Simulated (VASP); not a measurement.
# Li23V8O32 (a cell with a defect) in VASP: single point with HSE06

Aim: the single point of Li23V8O32 (a cell with a defect) with HSE06.

All numbers are computed with VASP 6.6.1; they aren't measurements. Logs are shortened: lines on timing, memory, paths and dates and some standing lists are left out, and cuts for length are marked.

## Step 1: The cell of the first run

The cell holds a defect, 63 atoms: a = 9.648 Å, b = 9.648 Å, c = 9.648 Å, α = 98.69°, β = 111.68°, γ = 118.66°.

## Step 2: Single point, HSE06

File POSCAR:

```
Li23V8O32
1.0
   -6.2860123000      5.4179605200      4.9216578100
    6.2860123000     -5.4179605200      4.9216578100
    6.2860123000      5.4179605200     -4.9216578100
Li V O
23 8 32
Direct
    0.3380922600      0.1292563300      0.4578496100
    0.3367047400      0.6286842000      0.9544535100
    0.8417005400      0.1282108600      0.9624257000
    0.8398404800      0.6286319100      0.4571792200
    0.4155495600      0.3812881200      0.2924063200
    0.4211057100      0.8803686700      0.7937335900
    0.9219373200      0.3807121000      0.7933337400
    0.9242452100      0.8855807500      0.2918169000
    0.4210856700      0.1277415600      0.0411051100
    0.9242319600      0.1327953000      0.5390269400
    0.9219448100      0.6289934000      0.0416034500
    0.3380819200      0.3806042900      0.7092138400
    0.3367190500      0.8826092100      0.2083919900
    0.8416705800      0.3796362100      0.2138465300
    0.8398680200      0.8830325300      0.7115566400
    0.4155606100      0.6235165100      0.5346515000
    0.0849359000      0.7533589000      0.8319426900
    0.5909560900      0.2560069900      0.8353494300
    0.5896136600      0.7597183100      0.3302622500
    0.1718396900      0.2568683800      0.9181853700
    0.1718666100      0.7540136900      0.4153464200
    0.6737743400      0.2558175600      0.4178573700
    0.6737670200      0.7562814600      0.9182924700
    0.0868950500     -0.0014527700      0.0828446700
    0.0868900500      0.5044081900      0.5887191800
    0.5863132800      0.0009100700      0.5860206600
    0.5863033200      0.5006710400      0.0857713400
    0.1659268700      0.0007559500      0.6655160100
    0.1654215400      0.5033156400      0.1624851500
    0.6611450300     -0.0033562400      0.1648583600
    0.6649856100      0.5002008000      0.6651482800
    0.2279671300      0.1609049800      0.2682276900
    0.2119494400      0.6730502200      0.7752240100
    0.7155074200      0.1674873500      0.7736069100
    0.7165039600      0.6677013800      0.2729167300
    0.4136915900      0.3271722000      0.0866303400
    0.4136984000      0.8274311400      0.5868947400
    0.9138370400      0.3276465700      0.5883306600
    0.9138448600      0.8258904500      0.0865546300
    0.2279811400      0.4601165200      0.5674462200
    0.2119469800      0.9370861800      0.0392678500
    0.7155194400      0.4422972100      0.0484079900
    0.7165115600      0.9439663800      0.5491858300
    0.1474044700      0.4452295100      0.9749684600
    0.1465801100      0.9431782200      0.4787275800
    0.6459463900      0.4437096700      0.4783514600
    0.6454140800      0.9409640000      0.9780951900
    0.1465595700      0.1681827800      0.7037396400
    0.1474048300      0.6728181500      0.2025465800
    0.6453940900      0.1676636400      0.2048059500
    0.6459756700      0.6679771300      0.7025912900
    0.3708140900      0.0553550500      0.8158327100
    0.3706357400      0.5568869400      0.3141268500
    0.8506335000      0.0349783500      0.3160209100
    0.8684207300      0.5530177700      0.8157647200
    0.4904739700      0.0554997600      0.4358790000
    0.4904695300      0.5549703700      0.9353334700
    0.9906843100      0.0563302900      0.9343048100
    0.9906797700      0.5567292500      0.4347165600
    0.4908932000      0.3265685000      0.6647096000
    0.4799895200      0.8226125600      0.1577318700
    0.9854493500      0.3334342900      0.1523970300
    0.9896331500      0.8271325600      0.6628370100
```

File INCAR.step1:

```
  ALGO = Normal
  EDIFF = 1E-5
  ENCUT = 520
  GGA = PE
  ISIF = 2
  ISMEAR = 0
  LASPH = True
  LCHARG = False
  LREAL = Auto
  LUSENCCL = False
  LWAVE = True
  NBANDS = 220
  NELECT = 366.0
  NELM = 80
  PREC = Accurate
  SIGMA = 0.01
```

File INCAR.step2:

```
  ALGO = Normal
  EDIFF = 1E-7
  ENCUT = 520
  GGA = PE
  HFSCREEN = 0.2079
  ISIF = 2
  ISMEAR = 0
  ISTART = 1
  LASPH = True
  LCHARG = False
  LHFCALC = True
  LREAL = Auto
  LUSENCCL = False
  LWAVE = False
  NBANDS = 220
  NELECT = 366.0
  NELM = 80
  PREC = Accurate
  PRECFOCK = Fast
  SIGMA = 0.01
```

File KPOINTS:

```
k-points
0
Gamma
  1 1 1
```

Potentials or basis: VASP PAW PBE potentials, release 64 (Li_sv, V_sv, O).

Started as:

```sh
$ cat potpaw_PBE.64/Li_sv/POTCAR potpaw_PBE.64/V_sv/POTCAR potpaw_PBE.64/O/POTCAR > POTCAR
$ cp INCAR.step1 INCAR
$ mpirun -np 1 vasp_gam > vasp.out
$ cp INCAR.step2 INCAR
$ mpirun -np 1 vasp_gam > vasp.out
```

OUTCAR:

```text
EDIFF = 1E-7
   ENCUT = 520
   GGA = PE
   HFSCREEN = 0.2079
   ISIF = 2
   ISMEAR = 0
   ISTART = 1
   LASPH = True
   LHFCALC = True
   LREAL = Auto
   NELECT = 366.0
   NELM = 80
   PREC = Accurate
   PRECFOCK = Fast

 ion  position               nearest neighbor table
   1  0.338  0.129  0.458-  32 1.90  60 1.94  45 1.97  56 1.98
   2  0.337  0.629  0.954-  61 1.91  44 1.94  33 1.95  57 1.98
   3  0.842  0.128  0.962-  62 1.90  58 1.95  47 1.97  34 1.99
   4  0.840  0.629  0.457-  63 1.94  35 1.95  59 1.95  46 1.98
   5  0.416  0.381  0.292-  32 1.92  53 1.94  36 1.97  46 1.99
   6  0.421  0.880  0.794-  37 1.95  47 1.95  33 1.96  52 1.97
[... 43 lines left out ...]
  50  0.645  0.168  0.205-  30 1.73   9 1.95  22 1.96  14 1.97
  51  0.646  0.668  0.703-  31 1.72  15 1.98  23 1.99  16 1.99
  52  0.371  0.055  0.816-  28 1.72   6 1.97   9 1.97  18 1.99
  53  0.371  0.557  0.314-  29 1.73   5 1.94  16 1.94  19 2.00
  54  0.851  0.035  0.316-  30 1.68   8 1.91  10 1.91
  55  0.868  0.553  0.816-  31 1.71   7 1.97  11 1.97  17 1.98
  56  0.490  0.055  0.436-  26 1.71   1 1.98  13 1.98  22 1.99
  57  0.490  0.555  0.935-  27 1.71  12 1.98   2 1.98  23 1.99
  58  0.991  0.056  0.934-  24 1.73  15 1.95   3 1.95  20 1.97
  59  0.991  0.557  0.435-  25 1.73   4 1.95  14 1.95  21 1.97
  60  0.491  0.327  0.665-  31 1.71  12 1.94   1 1.94  18 1.98
  61  0.480  0.823  0.158-  30 1.71  13 1.91   2 1.91  19 1.97
  62  0.985  0.333  0.152-  29 1.68   3 1.90  14 1.90
  63  0.990  0.827  0.663-  28 1.71  15 1.94   4 1.94  17 1.97

  LATTYP: Found a body centered orthorhombic cell.
 ALAT       =     9.8433156200
 B/A-ratio  =     1.1008405560
 C/A-ratio  =     1.2772144149

  Lattice vectors:

 A1 = (  -6.2860123000,   5.4179605200,  -4.9216578100)
 A2 = (  -6.2860123000,  -5.4179605200,   4.9216578100)
 A3 = (   6.2860123000,   5.4179605200,   4.9216578100)

Analysis of symmetry for initial positions (statically):
=====================================================================
 Subroutine PRICEL returns:
 Original cell was already a primitive cell.

 Routine SETGRP: Setting up the symmetry group for a
 body centered orthorhombic supercell.

 Subroutine GETGRP returns: Found  1 space group operations
 (whereof  1 operations were pure point group operations)
 out of a pool of  8 trial point group operations.

The static configuration has the point symmetry C_1 .

Analysis of symmetry for dynamics (positions and initial velocities):
=====================================================================
 Subroutine PRICEL returns:
 Original cell was already a primitive cell.

 Routine SETGRP: Setting up the symmetry group for a
 body centered orthorhombic supercell.

 Subroutine GETGRP returns: Found  1 space group operations
 (whereof  1 operations were pure point group operations)
 out of a pool of  8 trial point group operations.

The dynamic configuration has the point symmetry C_1 .

 Subroutine INISYM returns: Found  1 space group operations
 (whereof  1 operations are pure point group operations),
 and found     1 'primitive' translations

----------------------------------------------------------------------------------------

                                     Primitive cell

  volume of cell :     670.4748

  direct lattice vectors                    reciprocal lattice vectors
    -6.286012300  5.417960520  4.921657810     0.000000000  0.092285648  0.101591785
     6.286012300 -5.417960520  4.921657810     0.079541683  0.000000000  0.101591785
     6.286012300  5.417960520 -4.921657810     0.079541683  0.092285648  0.000000000

  length of vectors
     9.648365791  9.648365791  9.648365791     0.137249887  0.129026238  0.121833987

  position of ions in fractional coordinates (direct lattice)
     0.338092260  0.129256330  0.457849610
[... 143 lines left out ...]

  Length of vectors
     0.137249887  0.129026238  0.121833987

  Shift w.r.t. Gamma in fractional coordinates (k-lattice)
     0.000000000  0.000000000  0.000000000

 Subroutine IBZKPT returns following result:
 ===========================================

 Found      1 irreducible k-points:

 Following reciprocal coordinates:
            Coordinates               Weight
  0.000000  0.000000  0.000000      1.000000
   k-points           NKPTS =      1   k-points in BZ     NKDIM =      1   number of bands    NBANDS=    220
   number of dos      NEDOS =    301   number of ions     NIONS =     63
   total plane-waves  NPLWV = 373248
   dimension x,y,z NGX =    72 NGY =   72 NGZ =   72
   dimension x,y,z NGXF=   144 NGYF=  144 NGZF=  144
   ions per type =              23   8  32
   NGX,Y,Z   is equivalent  to a cutoff of  12.41, 12.41, 12.41 a.u.
   NGXF,Y,Z  is equivalent  to a cutoff of  24.81, 24.81, 24.81 a.u.
 SYSTEM =  unknown system
   PREC   = accura    normal or accurate (medium, high low for compatibility)
   ISTART =      1    job   : 0-new  1-cont  2-samecut
   ICHARG =      0    charge: 1-file 2-atom 10-const
   ISPIN  =      1    spin polarized calculation?
   LNONCOLLINEAR =      F non collinear calculations
   LSORBIT =      F    spin-orbit coupling
   LASPH  =      T    aspherical Exc in radial PAW
   ENCUT  =  520.0 eV  38.22 Ry    6.18 a.u.  17.94 17.94 17.94*2*pi/ulx,y,z
   NELM   =     80;   NELMIN=  2; NELMDL=  0     # of ELM steps
   EDIFF  = 0.1E-06   stopping-criterion for ELM
   LREAL  =      T    real-space projection
   EDIFFG = 0.1E-05   stopping-criterion for IOM
   NSW    =      0    number of steps for IOM
   IBRION =     -1    ionic relax: 0-MD 1-quasi-New 2-CG
   NFREE  =      0    steps in history (QN), initial steepest desc. (CG)
   ISIF   =      2    stress and relaxation
   ISYM   =      3    0-nonsym 1-usesym 2-fastsym
   POTIM  = 0.5000    time-step for ionic-motion
   TEBEG  =    0.0;   TEEND  =   0.0 temperature during run
   PSTRESS=    0.0 pullay stress
   NELECT =     366.0000    total number of electrons
   NUPDOWN=      -1.0000    fix difference up-down
   EMIN   =  10.00;   EMAX   =-10.00  energy-range for DOS
   EFERMI =   0.00;   METHOD = LEGACY
   ISMEAR =     0;   SIGMA  =   0.01  broadening in eV -4-tet -1-fermi 0-gaus
   EFERMI_NEDOS =   21; number of points for ismear=-14 and -15
   IALGO  =     38    algorithm
   IMIX   =      1    mixing-type and parameters
     AMIX     =   0.40;   BMIX     =  1.00
     AMIX_MAG =   1.60;   BMIX_MAG =  1.00
  volume/ion in A,a.u.               =      10.64        71.82
  Fermi-wavevector in a.u.,A,eV,Ry     =   1.337954  2.528366 24.356057  1.790120
  Thomas-Fermi vector in A             =   2.466462
   LORBIT       =      0    0 simple, 1 ext, 2 COOP (PROOUT), +10 PAW based schemes
   GGA     = PE    functional components
   LHFCALC =     T    Hartree Fock is set to
   PRECFOCK=fast      Normal, Fast or Accurate (Low or Medium for compatibility)
   ENCUT4O =  -1.0   cutoff for four orbital integrals eV
   NKREDX  =     1    reduce k-point grid by
   NKREDY  =     1    reduce k-point grid by
   NKREDZ  =     1    reduce k-point grid by
   AEXX    =    0.2500 exact exchange contribution
   HFSCREEN=    0.2079 screening length (either q_TF or 0.3 A-1)
   HFSCREENC=   0.2079 screening length for correlation (either q_TF or 0.3 A-1)
   ENCUTFOCK=  -1.0 apply spherical cutoff to Coloumb kernel
   IVDW    =     0    specifies the selected vdW correction
   LEPSILON=     F    determine dielectric tensor
   LRPA    =     F    only Hartree local field effects (RPA)
 non-spin polarized calculation
 Gauss-broadening in eV      SIGMA  =   0.01
  energy-cutoff  :      520.00
  volume of cell :      670.47
 maximum number of plane-waves:      9019
 NGX is ok and might be reduce to    70
  NGX = 36; NGY = 36; NGZ = 36

 number of electron     366.0000049 magnetization

 Free energy of the ion-electron system (eV)
  ---------------------------------------------------
  ext. energy  EPLUGINS =         0.00000000
  ---------------------------------------------------
  free energy    TOTEN  =      -508.98261635 eV

  energy without entropy =     -508.98261635  energy(sigma->0) =     -508.98261635

 E-fermi :  -0.3635     XC(G=0):  -7.9146

 val. band max:       -0.4170214367   @ k =   0.0000   0.0000   0.0000
 cond. band min:       5.0922745384   @ k =   0.0000   0.0000   0.0000
 fundamental gap:      5.5092959751
 Fermi energy:        -0.3634932768

 k-point     1 :       0.0000    0.0000    0.0000
  band No.  band energies     occupation
      1     -68.4654      2.00000
      2     -68.4533      2.00000
      3     -68.4014      2.00000
      4     -68.4010      2.00000
      5     -68.2057      2.00000
      6     -68.1865      2.00000
[... 187 lines left out ...]
    194       5.4231      0.00000
    195       5.4485      0.00000
 [bands above 195 left out]

------------------------ aborting loop because EDIFF is reached ----------------------------------------

  FORCE on cell =-STRESS in cart. coord.  units (eV):
  Direction    XX          YY          ZZ          XY          YZ          ZX
  --------------------------------------------------------------------------------------
  -------------------------------------------------------------------------------------
  Total        3.7932803      1.4746761      4.3436465     -0.0294264     -0.3818731     -0.0524251
  in kB        9.0644833      3.5239097     10.3796471     -0.0703178     -0.9125301     -0.1252758
  external PRESSURE =       7.6560134 kB  Pullay stress =       0.0000000 kB

 VOLUME and BASIS-vectors are now :
 -----------------------------------------------------------------------------
  energy-cutoff  :      520.00
  volume of cell :      670.47
      direct lattice vectors                 reciprocal lattice vectors
    -6.286012300  5.417960520  4.921657810     0.000000000  0.092285648  0.101591785
     6.286012300 -5.417960520  4.921657810     0.079541683  0.000000000  0.101591785
     6.286012300  5.417960520 -4.921657810     0.079541683  0.092285648  0.000000000

 POSITION                                       TOTAL-FORCE (eV/Angst)
 -----------------------------------------------------------------------------------
      1.56530      3.61208      0.04675        -0.005772     -0.018016     -0.003168
      7.83509      3.58926      0.05382         0.002586     -0.012009     -0.008697
      1.56481      9.08004      0.03684        -0.001227     -0.007663     -0.003268
      1.54617      3.62130      4.97724         0.000055     -0.017344     -0.004165
      1.62270      1.76987      2.48264         0.002498      0.006842     -0.006757
      7.87635      1.81215      2.49893         0.003407      0.012314     -0.001812
[... 55 lines left out ...]
     -3.14061      4.35827      5.74105        -0.001368      0.004583      0.482576
      3.14512      4.47165      5.67924        -0.001230      0.000597      0.391112
 -----------------------------------------------------------------------------------
    total drift:                               -0.001682      0.012013      0.044379

  FREE ENERGIE OF THE ION-ELECTRON SYSTEM (eV)
  ---------------------------------------------------
  free  energy   TOTEN  =      -508.9826163510 eV

  energy  without entropy=     -508.9826163510  energy(sigma->0) =     -508.98261635
```

It took 13 min on 1 × NVIDIA H100 80GB with 1 thread of Intel Xeon Platinum 8481C at 2.70GHz (Sapphire Rapids), shared host; peak memory 1.5 GiB.

What came out:

| Item | Value |
| --- | --- |
| Free energy | -508.9826 eV |
| Largest force | 0.495 eV/Å |

Forces on the atoms (eV/Å):
```
Li  -0.006 -0.018 -0.003
Li   0.003 -0.012 -0.009
Li  -0.001 -0.008 -0.003
Li   0.000 -0.017 -0.004
Li   0.002  0.007 -0.007
Li   0.003  0.012 -0.002
Li   0.002  0.013 -0.004
Li   0.005  0.010 -0.007
Li  -0.002  0.013 -0.002
Li  -0.004  0.010 -0.007
Li  -0.002  0.014 -0.004
Li   0.005 -0.018 -0.004
Li   0.000 -0.012 -0.008
Li   0.002 -0.007 -0.004
Li   0.000 -0.016 -0.003
Li  -0.003  0.006 -0.005
Li  -0.001  0.028 -0.004
Li  -0.001  0.016 -0.013
Li  -0.001  0.033 -0.022
Li  -0.004 -0.020 -0.014
Li   0.005 -0.019 -0.013
Li  -0.005 -0.023 -0.012
Li   0.004 -0.023 -0.012
V    0.107  0.078  0.055
V   -0.113  0.081  0.054
V   -0.005  0.003 -0.016
V    0.008  0.002 -0.018
V   -0.001 -0.013 -0.005
V    0.003  0.020 -0.161
V    0.004  0.140  0.014
V   -0.001 -0.003 -0.017
O   -0.393 -0.252 -0.167
O   -0.325 -0.167 -0.111
O   -0.337 -0.193 -0.121
O   -0.347 -0.190 -0.133
O   -0.004 -0.002  0.405
O    0.005 -0.001  0.406
O    0.006 -0.005  0.371
O   -0.006 -0.006  0.370
O    0.393 -0.251 -0.168
O    0.326 -0.166 -0.112
O    0.339 -0.195 -0.120
O    0.345 -0.192 -0.133
O    0.310  0.166 -0.114
O    0.344  0.190 -0.123
O    0.344  0.194 -0.123
O    0.315  0.167 -0.121
O   -0.343  0.189 -0.122
O   -0.311  0.168 -0.115
O   -0.315  0.167 -0.121
O   -0.346  0.194 -0.123
O   -0.001 -0.382 -0.116
O   -0.001 -0.363 -0.104
O    0.001 -0.478 -0.110
O    0.000 -0.391 -0.115
O   -0.001  0.392 -0.119
O    0.001  0.393 -0.118
O   -0.011  0.358 -0.119
O    0.012  0.358 -0.119
O   -0.001 -0.001  0.398
O   -0.001  0.017  0.382
O   -0.001  0.005  0.483
O   -0.001  0.001  0.391
```

Caveat: the k points lie up to 0.81 Å⁻¹ apart, too coarse for converged energies, forces and pressures; the cell carries a net charge on a neutralising background, which shifts energy and pressure; the cell is charged against a uniform background, so pressure and absolute levels hang on convention; the cutoff is under 1.25 times the usual one of these potentials, so pressure, stress and relaxed cells hold a basis-set (Pulay) error; the PAW data sets were made with another functional, which shifts forces and pressure a little.
